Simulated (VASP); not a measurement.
# Ni3Pt (I4/mmm) in VASP: notebook, part 2 of 2

VASP 6.6.1. Earlier steps stand in the parts before.

**4. Single point, PBEsol, collinear spin, ferromagnetic start (11.63 Å³/atom)**

This run uses another cell than the first one, of 11.63 Å³/atom.

File INCAR:

```
SYSTEM = Ni3Pt
  PREC = Accurate
  ENCUT = 520
  EDIFF = 1E-6
  ISMEAR = -1
  SIGMA = 0.05
  LREAL = .FALSE.
  LASPH = .TRUE.
  NELM = 150
  ALGO = Fast
  ISIF = 2
  LWAVE = .FALSE.
  LCHARG = .FALSE.
  ISPIN = 2
  MAGMOM = 0 1 1 1
  LORBIT = 11
  LMAXMIX = 4
  GGA = PS
  NBANDS = 32
```

File KPOINTS:

```
Automatic mesh
0
G
  10 10 10
  0 0 0
```

File POSCAR:

```
Ni3Pt
1.0
   -1.8026874996      1.8026874996      3.5792010753
    1.8026874996     -1.8026874996      3.5792010753
    1.8026874996      1.8026874996     -3.5792010753
Pt Ni
1 3
Direct
    0.0000000000      0.0000000000      0.0000000000
    0.5000000000      0.5000000000      0.0000000000
    0.2500000000      0.7500000000      0.5000000000
    0.7500000000      0.2500000000      0.5000000000
```

Potentials or basis: VASP PAW PBE potentials, release 64 (Pt, Ni).

Run with:

```
cat potpaw_PBE.64/Pt/POTCAR potpaw_PBE.64/Ni/POTCAR > POTCAR
mpirun -np 1 vasp_std > vasp.out
```

OUTCAR:

```text
SYSTEM = Ni3Pt
   PREC = Accurate
   ENCUT = 520
   EDIFF = 1E-6
   ISMEAR = -1
   LREAL = .FALSE.
   LASPH = .TRUE.
   NELM = 150
   ISIF = 2
   ISPIN = 2
   LORBIT = 11
   GGA = PS

 ion  position               nearest neighbor table
   1  0.000  0.000  0.000-   4 2.54   3 2.54   3 2.54   4 2.54   3 2.54   4 2.54   4 2.54   3 2.54
                             2 2.55   2 2.55   2 2.55   2 2.55
   2  0.500  0.500  0.000-   3 2.54   4 2.54   3 2.54   4 2.54   3 2.54   4 2.54   3 2.54   4 2.54
                             1 2.55   1 2.55   1 2.55   1 2.55
   3  0.250  0.750  0.500-   1 2.54   2 2.54   1 2.54   2 2.54   1 2.54   2 2.54   1 2.54   2 2.54
                             4 2.55   4 2.55   4 2.55   4 2.55
   4  0.750  0.250  0.500-   2 2.54   1 2.54   1 2.54   2 2.54   1 2.54   2 2.54   2 2.54   1 2.54
                             3 2.55   3 2.55   3 2.55   3 2.55

  LATTYP: Found a body centered tetragonal cell.
 ALAT       =     3.6053749992
 C/A-ratio  =     1.9854806094

  Lattice vectors:

 A1 = (  -1.8026874996,   1.8026874996,   3.5792010753)
 A2 = (   1.8026874996,  -1.8026874996,   3.5792010753)
 A3 = (   1.8026874996,   1.8026874996,  -3.5792010753)

Analysis of symmetry for initial positions (statically):
=====================================================================
 Subroutine PRICEL returns:
 Original cell was already a primitive cell.

 Routine SETGRP: Setting up the symmetry group for a
 body centered tetragonal supercell.

 Subroutine GETGRP returns: Found 16 space group operations
 (whereof 16 operations were pure point group operations)
 out of a pool of 16 trial point group operations.

The static configuration has the point symmetry D_4h.

Analysis of symmetry for dynamics (positions and initial velocities):
=====================================================================
 Subroutine PRICEL returns:
 Original cell was already a primitive cell.

 Routine SETGRP: Setting up the symmetry group for a
 body centered tetragonal supercell.

 Subroutine GETGRP returns: Found 16 space group operations
 (whereof 16 operations were pure point group operations)
 out of a pool of 16 trial point group operations.
[... 172 lines left out ...]
 fundamental gap:      0.0043258704
 Fermi energy:        10.2224752468

 spin component 1

 k-point     1 :       0.0000    0.0000    0.0000
  band No.  band energies     occupation
      1       0.5027      1.00000
      2       4.4287      1.00000
      3       4.7960      1.00000
      4       4.9654      1.00000
      5       5.7512      1.00000
      6       5.7512      1.00000
[... 829 lines left out ...]
     31      27.3021      0.00000
     32      27.9053      0.00000

 [... further k-points ...]

 spin component 2

 k-point     1 :       0.0000    0.0000    0.0000
  band No.  band energies     occupation
      1       0.5186      1.00000
      2       4.6654      1.00000
      3       4.9913      1.00000
      4       5.3539      1.00000
      5       6.0221      1.00000
      6       6.0221      1.00000
[... 829 lines left out ...]
     31      27.4058      0.00000
     32      27.9926      0.00000

 [... further k-points ...]

------------------------ aborting loop because EDIFF is reached ----------------------------------------

  FORCE on cell =-STRESS in cart. coord.  units (eV):
  Direction    XX          YY          ZZ          XY          YZ          ZX
  --------------------------------------------------------------------------------------
  -------------------------------------------------------------------------------------
  Total        0.0159287      0.0159287      0.1380159      0.0000000     -0.0000000      0.0000000
  in kB        0.5485347      0.5485347      4.7528358      0.0000000     -0.0000000      0.0000000
  external PRESSURE =       1.9499684 kB  Pullay stress =       0.0000000 kB

 VOLUME and BASIS-vectors are now :
 -----------------------------------------------------------------------------
  energy-cutoff  :      520.00
  volume of cell :       46.53
      direct lattice vectors                 reciprocal lattice vectors
    -1.802687500  1.802687500  3.579201075     0.000000000  0.277363658  0.139695979
     1.802687500 -1.802687500  3.579201075     0.277363658  0.000000000  0.139695979
     1.802687500  1.802687500 -3.579201075     0.277363658  0.277363658  0.000000000

 POSITION                                       TOTAL-FORCE (eV/Angst)
 -----------------------------------------------------------------------------------
      0.00000      0.00000      0.00000         0.000000     -0.000000     -0.000000
      0.00000      0.00000      3.57920         0.000000     -0.000000     -0.000000
      1.80269      0.00000      1.78960        -0.000000      0.000000     -0.000000
      0.00000      1.80269      1.78960         0.000000     -0.000000      0.000000
 -----------------------------------------------------------------------------------
    total drift:                               -0.000000      0.000000      0.000000

  FREE ENERGIE OF THE ION-ELECTRON SYSTEM (eV)
  ---------------------------------------------------
  free  energy   TOTEN  =       -25.6718388451 eV

  energy  without entropy=      -25.6231060386  energy(sigma->0) =      -25.64747244

 total charge

# of ion       s       p       d       tot
------------------------------------------
    1        0.753   0.706   8.058   9.517
    2        0.481   0.513   8.342   9.337
    3        0.483   0.518   8.329   9.330
    4        0.483   0.518   8.329   9.330
--------------------------------------------------
tot          2.200   2.255  33.058  37.513

 magnetization (x)

# of ion       s       p       d       tot
------------------------------------------
    1       -0.005  -0.031   0.394   0.357
    2       -0.005  -0.014   0.645   0.626
    3       -0.005  -0.016   0.686   0.665
    4       -0.005  -0.016   0.686   0.665
--------------------------------------------------
tot         -0.021  -0.077   2.411   2.313
```

OSZICAR:

```text
N       E                     dE             d eps       ncg     rms          rms(c)
DAV:   1     0.275182422201E+03    0.27518E+03   -0.17571E+04 13496   0.166E+03
DAV:   2    -0.105578871315E+02   -0.28574E+03   -0.26555E+03 13216   0.337E+02
DAV:   3    -0.292738841350E+02   -0.18716E+02   -0.17947E+02 14816   0.103E+02
DAV:   4    -0.295927580524E+02   -0.31887E+00   -0.31853E+00 14912   0.130E+01
DAV:   5    -0.296041953041E+02   -0.11437E-01   -0.11437E-01 16584   0.215E+00    0.241E+01
RMM:   6    -0.305384910342E+02   -0.93430E+00   -0.25339E+01 14724   0.489E+01    0.259E+01
RMM:   7    -0.260891181174E+02    0.44494E+01   -0.73410E+00 13966   0.242E+01    0.872E+00
RMM:   8    -0.260702441455E+02    0.18874E-01   -0.34791E-01 14702   0.533E+00    0.884E+00
RMM:   9    -0.257234952624E+02    0.34675E+00   -0.21055E-01 14662   0.418E+00    0.327E+00
RMM:  10    -0.256799845344E+02    0.43511E-01   -0.49527E-02 14490   0.163E+00    0.122E+00
RMM:  11    -0.256731064522E+02    0.68781E-02   -0.61317E-03 16462   0.628E-01    0.361E-01
RMM:  12    -0.256722023564E+02    0.90410E-03   -0.31166E-03 14991   0.325E-01    0.208E-01
RMM:  13    -0.256718180042E+02    0.38435E-03   -0.75291E-04 15356   0.209E-01    0.867E-02
RMM:  14    -0.256718392607E+02   -0.21257E-04   -0.27514E-04 18926   0.876E-02    0.478E-02
RMM:  15    -0.256718390221E+02    0.23864E-06   -0.38830E-05 17070   0.353E-02    0.205E-02
RMM:  16    -0.256718388451E+02    0.17698E-06   -0.73894E-06 15111   0.193E-02
   1 F= -.25671839E+02 E0= -.25647472E+02  d E =-.487328E-01  mag=     2.2971
```

Wall time 6.6 min (1 thread of Intel Xeon Platinum 8488C (Sapphire Rapids), shared host); peak memory 0.4 GiB.

Results:

* Free energy: -25.6718 eV
* Pressure: 0.2 GPa
* Net moment: 2.30 μB per cell
* Site moments: Pt +0.36; Ni +0.63, +0.67 (each value once) μB
* Valence electrons inside the program's atomic spheres: Pt 9.52; Ni 9.34, 9.33 (each value once)

Caveat: the PAW data sets were made with another functional, which shifts forces and pressure a little; spin-orbit coupling is left out, which moves the levels of the heavy elements.

**5. Summary**

| cell | gap on the mesh (eV) | pressure (GPa) | moment (μB) |
| --- | --- | --- | --- |
| a = 4.334 Å, angles 131.6, 131.6, 70.9°, 4 atoms | none | 11.3 | 2.20 |
| a = 4.364 Å, angles 131.6, 131.6, 70.9°, 4 atoms | none | 5.4 | 2.25 |
| a = 4.394 Å, angles 131.6, 131.6, 70.9°, 4 atoms | none | 0.2 | 2.30 |

Alike in all rows: task single point; level PBEsol; potentials or basis VASP PAW PBE potentials, release 64 (Pt, Ni); spin collinear, ferromagnetic start; k mesh 10 × 10 × 10; cutoff (eV) 520; smearing fermi-dirac 0.05 eV.

Caveats: the PAW data sets were made with another functional, which shifts forces and pressure a little; spin-orbit coupling is left out, which moves the levels of the heavy elements; the cell stands under pressure (at least some runs).

Total energies depend on the potentials used, so only differences within one code and one set of settings carry meaning.
